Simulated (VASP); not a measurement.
# SiTe2 (P-3m1) in VASP: further runs

Runs on SiTe2. Level: PBE. Tasks: single point.

Program: VASP 6.6.1. These are calculated values, not measurements. Logs are shortened: lines on timing, memory, paths and dates and some standing lists are left out, and cuts for length are marked.

### 1 The crystal as given

Symmetry: P-3m1, No. 164, trigonal system. Conventional cell: a = 3.800 Å, b = 3.800 Å, c = 7.079 Å, α = 90.00°, β = 90.00°, γ = 120.00°. Te (site symmetry 3m) has 3 Si at 2.72 Å as nearest neighbours. Si (site symmetry -3m) has 6 Te at 2.72 Å as nearest neighbours.

The cell comes from a database or a generator and needn't be the stable form of this composition.

### 2 Single point, PBE, spin-orbit coupling, no magnetisation

Contents of INCAR:

```
SYSTEM = SiTe2
ALGO = Normal
EDIFF = 1E-7
ENCUT = 340
GGA = PE
GGA_COMPAT = .False.
ISIF = 2
ISMEAR = 0
LASPH = .True.
LCHARG = .False.
LORBIT = 11
LREAL = .False.
LSORBIT = .True.
LWAVE = .False.
MAGMOM = 0 0 0 0 0 0 0 0 0
NBANDS = 32
NELM = 100
PREC = Accurate
SIGMA = 0.02
```

Contents of KPOINTS:

```
k-points
0
Gamma
  6 6 3
  0 0 0
```

Contents of POSCAR:

```
SiTe2
1.0
    3.8004703723      0.0000000000      0.0000000000
   -1.9002351861      3.2913038887      0.0000000000
    0.0000000000      0.0000000000      7.0790864000
Te Si
2 1
Direct
    0.6666666667      0.3333333333      0.2265916000
    0.3333333333      0.6666666667      0.7734084000
    0.0000000000      0.0000000000      0.0000000000
```

Potentials or basis: VASP PAW PBE potentials, release 64 (Te, Si).

Launch:

```
cat potpaw_PBE.64/Te/POTCAR potpaw_PBE.64/Si/POTCAR > POTCAR
mpirun -np 1 vasp_ncl > vasp.out
```

OUTCAR:

```text
SYSTEM = SiTe2
   EDIFF = 1E-7
   ENCUT = 340
   GGA = PE
   ISIF = 2
   ISMEAR = 0
   LASPH = .True.
   LORBIT = 11
   LREAL = .False.
   LSORBIT = .True.
   NELM = 100
   PREC = Accurate

 Found     17 irreducible k-points:

 Following reciprocal coordinates:
            Coordinates               Weight
  0.000000  0.000000  0.000000      1.000000
  0.166667 -0.000000  0.000000      6.000000
  0.333333 -0.000000  0.000000      6.000000
  0.500000 -0.000000  0.000000      3.000000
  0.166667  0.166667  0.000000      6.000000
  0.333333  0.166667  0.000000     12.000000
   k-points           NKPTS =     17   k-points in BZ     NKDIM =     17   number of bands    NBANDS=     32
   number of dos      NEDOS =    301   number of ions     NIONS =      3
   total plane-waves  NPLWV =  27648
   dimension x,y,z NGX =    24 NGY =   24 NGZ =   48
   dimension x,y,z NGXF=    48 NGYF=   48 NGZF=   96
   ions per type =               2   1
   NGX,Y,Z   is equivalent  to a cutoff of  10.50, 10.50, 11.27 a.u.
   NGXF,Y,Z  is equivalent  to a cutoff of  21.00, 21.00, 22.54 a.u.
 SYSTEM =  SiTe2
   PREC   = accura    normal or accurate (medium, high low for compatibility)
   ISTART =      0    job   : 0-new  1-cont  2-samecut
   ICHARG =      2    charge: 1-file 2-atom 10-const
   ISPIN  =      1    spin polarized calculation?
   LNONCOLLINEAR =      T non collinear calculations
   LSORBIT =      T    spin-orbit coupling
   LASPH  =      T    aspherical Exc in radial PAW
   ENCUT  =  340.0 eV  24.99 Ry    5.00 a.u.   5.71  5.71 10.64*2*pi/ulx,y,z
   NELM   =    100;   NELMIN=  2; NELMDL= -5     # of ELM steps
   EDIFF  = 0.1E-06   stopping-criterion for ELM
   LREAL  =      F    real-space projection
   EDIFFG = 0.1E-05   stopping-criterion for IOM
   NSW    =      0    number of steps for IOM
   IBRION =     -1    ionic relax: 0-MD 1-quasi-New 2-CG
   NFREE  =      0    steps in history (QN), initial steepest desc. (CG)
   ISIF   =      2    stress and relaxation
   ISYM   =      2    0-nonsym 1-usesym 2-fastsym
   POTIM  = 0.5000    time-step for ionic-motion
   TEBEG  =    0.0;   TEEND  =   0.0 temperature during run
   PSTRESS=    0.0 pullay stress
   NELECT =      16.0000    total number of electrons
   NUPDOWN=      -1.0000    fix difference up-down
   EMIN   =  10.00;   EMAX   =-10.00  energy-range for DOS
   EFERMI =   0.00;   METHOD = LEGACY
   ISMEAR =     0;   SIGMA  =   0.02  broadening in eV -4-tet -1-fermi 0-gaus
   EFERMI_NEDOS =   21; number of points for ismear=-14 and -15
   IALGO  =     38    algorithm
   IMIX   =      4    mixing-type and parameters
     AMIX     =   0.40;   BMIX     =  1.00
     AMIX_MAG =   1.60;   BMIX_MAG =  1.00
  volume/ion in A,a.u.               =      29.52       199.19
  Fermi-wavevector in a.u.,A,eV,Ry     =   0.925523  1.748985 11.654658  0.856593
  Thomas-Fermi vector in A             =   2.051387
[... 234 lines left out ...]
  external PRESSURE =       8.9893312 kB  Pullay stress =       0.0000000 kB

 VOLUME and BASIS-vectors are now :
 -----------------------------------------------------------------------------
  energy-cutoff  :      340.00
  volume of cell :       88.55
      direct lattice vectors                 reciprocal lattice vectors
     3.800470372  0.000000000  0.000000000     0.263125325  0.151915477  0.000000000
    -1.900235186  3.291303889  0.000000000     0.000000000  0.303830954  0.000000000
     0.000000000  0.000000000  7.079086400     0.000000000  0.000000000  0.141261166

 POSITION                                       TOTAL-FORCE (eV/Angst)
 -----------------------------------------------------------------------------------
      1.90024      1.09710      1.60406         0.000000      0.000000      0.300002
     -0.00000      2.19420      5.47502        -0.000000     -0.000000     -0.300002
      0.00000      0.00000      0.00000         0.000000      0.000000      0.000000
 -----------------------------------------------------------------------------------
    total drift:                                0.000000     -0.000000     -0.000000

  FREE ENERGIE OF THE ION-ELECTRON SYSTEM (eV)
  ---------------------------------------------------
  free  energy   TOTEN  =       -11.7887247239 eV

  energy  without entropy=      -11.7886183766  energy(sigma->0) =      -11.78867155

 Spin-Orbit-Coupling matrix elements

 Ion:    1  E_soc:     -0.2313276
 l=   1
     0.0000000    -0.0370491    -0.0412352
    -0.0370491     0.0000000    -0.0370491
    -0.0412352    -0.0370491     0.0000000
 l=   2
     0.0000000    -0.0000243     0.0000000    -0.0000243    -0.0001308
    -0.0000243     0.0000000    -0.0000534     0.0000042    -0.0000243
     0.0000000    -0.0000534     0.0000000    -0.0000534     0.0000000
    -0.0000243     0.0000042    -0.0000534     0.0000000    -0.0000243
    -0.0001308    -0.0000243     0.0000000    -0.0000243     0.0000000
 l=   3
     0.0000000     0.0000000     0.0000000     0.0000000     0.0000000     0.0000000     0.0000000
     0.0000000     0.0000000     0.0000000     0.0000000     0.0000000     0.0000000     0.0000000
     0.0000000     0.0000000     0.0000000     0.0000000     0.0000000     0.0000000     0.0000000
     0.0000000     0.0000000     0.0000000     0.0000000     0.0000000     0.0000000     0.0000000
[... 29 lines left out ...]
 l=   2
     0.0000000     0.0000000     0.0000000     0.0000000     0.0000000
     0.0000000     0.0000000     0.0000000     0.0000000     0.0000000
     0.0000000     0.0000000     0.0000000     0.0000000     0.0000000
     0.0000000     0.0000000     0.0000000     0.0000000     0.0000000
     0.0000000     0.0000000     0.0000000     0.0000000     0.0000000
 l=   3
     0.0000000     0.0000000     0.0000000     0.0000000     0.0000000     0.0000000     0.0000000
     0.0000000     0.0000000     0.0000000     0.0000000     0.0000000     0.0000000     0.0000000
     0.0000000     0.0000000     0.0000000     0.0000000     0.0000000     0.0000000     0.0000000
     0.0000000     0.0000000     0.0000000     0.0000000     0.0000000     0.0000000     0.0000000
     0.0000000     0.0000000     0.0000000     0.0000000     0.0000000     0.0000000     0.0000000
     0.0000000     0.0000000     0.0000000     0.0000000     0.0000000     0.0000000     0.0000000
     0.0000000     0.0000000     0.0000000     0.0000000     0.0000000     0.0000000     0.0000000

 total charge

# of ion       s       p       d       tot
------------------------------------------
    1        1.397   1.931   0.041   3.369
    2        1.397   1.931   0.041   3.369
    3        0.776   0.728   0.000   1.504
--------------------------------------------------
tot          3.570   4.590   0.083   8.243

 magnetization (x)

# of ion       s       p       d       tot
------------------------------------------
    1        0.000   0.000   0.000   0.000
    2       -0.000   0.000   0.000   0.000
    3        0.000   0.000   0.000   0.000
--------------------------------------------------
tot         -0.000   0.000   0.000   0.000

 magnetization (y)

# of ion       s       p       d       tot
------------------------------------------
    1        0.000   0.000   0.000   0.000
    2        0.000   0.000   0.000   0.000
    3       -0.000   0.000   0.000  -0.000
--------------------------------------------------
tot          0.000   0.000   0.000   0.000

 magnetization (z)

# of ion       s       p       d       tot
------------------------------------------
    1        0.000   0.000   0.000   0.000
    2        0.000   0.000   0.000   0.000
    3        0.000  -0.000   0.000  -0.000
--------------------------------------------------
tot          0.000  -0.000   0.000  -0.000
```

OSZICAR:

```text
N       E                     dE             d eps       ncg     rms          rms(c)
DAV:   1     0.452050690218E+02    0.45205E+02   -0.43632E+03  1088   0.569E+02
DAV:   2    -0.834388940705E+01   -0.53549E+02   -0.50445E+02  1368   0.115E+02
DAV:   3    -0.117845832087E+02   -0.34407E+01   -0.33898E+01  1416   0.293E+01
DAV:   4    -0.118617132495E+02   -0.77130E-01   -0.77110E-01  1456   0.503E+00
DAV:   5    -0.118624822779E+02   -0.76903E-03   -0.76901E-03  1384   0.546E-01    0.963E+00
DAV:   6    -0.118015840369E+02    0.60898E-01   -0.36018E-02  1288   0.151E+00    0.540E+00
DAV:   7    -0.117895501340E+02    0.12034E-01   -0.22918E-02  1344   0.895E-01    0.301E+00
DAV:   8    -0.117885699367E+02    0.98020E-03   -0.54022E-03  1328   0.423E-01    0.467E-01
DAV:   9    -0.117886431319E+02   -0.73195E-04   -0.51427E-04  1272   0.158E-01    0.158E-01
DAV:  10    -0.117887019344E+02   -0.58802E-04   -0.19267E-04  1288   0.759E-02    0.546E-02
DAV:  11    -0.117887162912E+02   -0.14357E-04   -0.14447E-05  1352   0.203E-02    0.211E-02
DAV:  12    -0.117887221361E+02   -0.58449E-05   -0.35553E-06  1216   0.987E-03    0.712E-03
DAV:  13    -0.117887239557E+02   -0.18196E-05   -0.15284E-06  1288   0.623E-03    0.416E-03
DAV:  14    -0.117887245612E+02   -0.60547E-06   -0.40042E-07  1240   0.325E-03    0.185E-03
DAV:  15    -0.117887246988E+02   -0.13766E-06   -0.22422E-07  1224   0.245E-03    0.109E-03
DAV:  16    -0.117887247239E+02   -0.25084E-07   -0.12301E-08   952   0.589E-04
   1 F= -.11788725E+02 E0= -.11788672E+02  d E =-.106347E-03  mag=     0.0000    -0.0000    -0.0000
```

It took 73 s on 1 thread of Intel Xeon Platinum 8488C (Sapphire Rapids), shared host; peak memory 0.28 GiB.

The run converged, but some of its settings lie outside the range that counts as converged, so its numbers aren't taken as properties of the crystal.

Results:

| Item | Value |
| --- | --- |
| Free energy | -11.7887 eV |
| Pressure | 0.9 GPa |
| Largest force | 0.300 eV/Å |
| Valence electrons inside the program's atomic spheres | Te 3.37; Si 1.50 |

Caveat: this functional lacks dispersion, which binds the layers, so the pressure and a relaxed spacing across them are unreliable.

### 3 Single point, PBE, spin-orbit coupling, no magnetisation

INCAR, as its differences from that of step 2:

```diff
@@ -3,3 +3,3 @@
 EDIFF = 1E-7
-ENCUT = 340
+ENCUT = 400
 GGA = PE
```

KPOINTS is that of step 2.

POSCAR is that of step 2.

Potentials or basis: VASP PAW PBE potentials, release 64 (Te, Si).

Launch:

```
cat potpaw_PBE.64/Te/POTCAR potpaw_PBE.64/Si/POTCAR > POTCAR
mpirun -np 1 vasp_ncl > vasp.out
```

Wall time 95 s (1 thread of Intel Xeon Platinum 8488C (Sapphire Rapids), shared host); peak memory 0.35 GiB.

These settings aren't checked as converged: the numbers below hold their error.

What came out:

```yaml
Free_energy: -11.7909 eV
Pressure: 0.9 GPa
Largest_force: 0.299 eV/Å
Valence_electrons_inside_the_program's_atomic_spheres: Te 3.37; Si 1.50
```

Caveat: this functional lacks dispersion, which binds the layers, so the pressure and a relaxed spacing across them are unreliable.

### 4 Single point, PBE, spin-orbit coupling, no magnetisation

INCAR, as its differences from that of step 3:

```diff
@@ -3,3 +3,3 @@
 EDIFF = 1E-7
-ENCUT = 400
+ENCUT = 280
 GGA = PE
```

Contents of KPOINTS:

```
k-points
0
Gamma
  7 7 4
  0 0 0
```

POSCAR is that of step 3.

Launch:

```
cat potpaw_PBE.64/Te/POTCAR potpaw_PBE.64/Si/POTCAR > POTCAR
mpirun -np 1 vasp_ncl > vasp.out
```

It took 82 s on 1 thread of Intel Xeon Platinum 8488C (Sapphire Rapids), shared host; peak memory 0.26 GiB.

These settings aren't checked as converged: the numbers below hold their error.

What came out:

```yaml
Free_energy: -11.8030 eV
Largest_force: 0.253 eV/Å
Valence_electrons_inside_the_program's_atomic_spheres: Te 3.37; Si 1.51
```

Caveat: the cutoff is under 1.25 times the usual one of these potentials, so pressure, stress and relaxed cells hold a basis-set (Pulay) error; this functional lacks dispersion, which binds the layers, so the pressure and a relaxed spacing across them are unreliable.

### 5 Single point, PBE, spin-orbit coupling, no magnetisation

INCAR is that of step 4.

Contents of KPOINTS:

```
k-points
0
Gamma
  8 8 4
  0 0 0
```

POSCAR is that of step 4.

Launch:

```
cat potpaw_PBE.64/Te/POTCAR potpaw_PBE.64/Si/POTCAR > POTCAR
mpirun -np 1 vasp_ncl > vasp.out
```

It took 92 s on 1 thread of Intel Xeon Platinum 8488C (Sapphire Rapids), shared host; peak memory 0.27 GiB.

The run converged, but some of its settings lie outside the range that counts as converged, so its numbers aren't taken as properties of the crystal.

What came out:

```yaml
Free_energy: -11.7891 eV
Largest_force: 0.302 eV/Å
Valence_electrons_inside_the_program's_atomic_spheres: Te 3.37; Si 1.51
```

Caveat: the cutoff is under 1.25 times the usual one of these potentials, so pressure, stress and relaxed cells hold a basis-set (Pulay) error; this functional lacks dispersion, which binds the layers, so the pressure and a relaxed spacing across them are unreliable.
